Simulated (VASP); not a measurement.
Input of a VASP 6.6.1 run:

The input INCAR:

```
SYSTEM = YZn
  PREC = Accurate
  ENCUT = 600
  EDIFF = 1E-6
  ISMEAR = 0
  SIGMA = 0.1
  LREAL = .False.
  LASPH = .True.
  NELM = 100
  ALGO = Normal
  ISIF = 3
  LWAVE = .False.
  LCHARG = .False.
  GGA = PE
  IVDW = 12
  IBRION = 2
  NSW = 70
  EDIFFG = -0.005
```

KPOINTS

```
Automatic mesh
0
Gamma
  12 12 12
  0 0 0
```

The input POSCAR:

```
YZn
1.0
    3.5786680717      0.0000000000      0.0000000000
    0.0000000000      3.5786680717      0.0000000000
    0.0000000000      0.0000000000      3.5786680717
Y Zn
1 1
Direct
    0.0000000000      0.0000000000      0.0000000000
    0.5000000000      0.5000000000      0.5000000000
```

Potentials or basis: VASP PAW PBE potentials, release 64 (Y_sv, Zn).

Command:

```sh
$ cat potpaw_PBE.64/Y_sv/POTCAR potpaw_PBE.64/Zn/POTCAR > POTCAR
$ mpirun -np 1 vasp_std > vasp.out
```

(1) Estimate the dispersion energy per atom.

(2) Estimate the space group after relaxing (to 0.05 Å).

Results:

(1) -0.384 eV.

(2) Pm-3m (No. 221).

Timing: the PBE+D3(BJ) cell relaxation behind this (2 atoms in its input) took 2.1 min of wall time on one MPI rank of AMD EPYC 9R45 (Zen 5). The host was shared with other jobs.
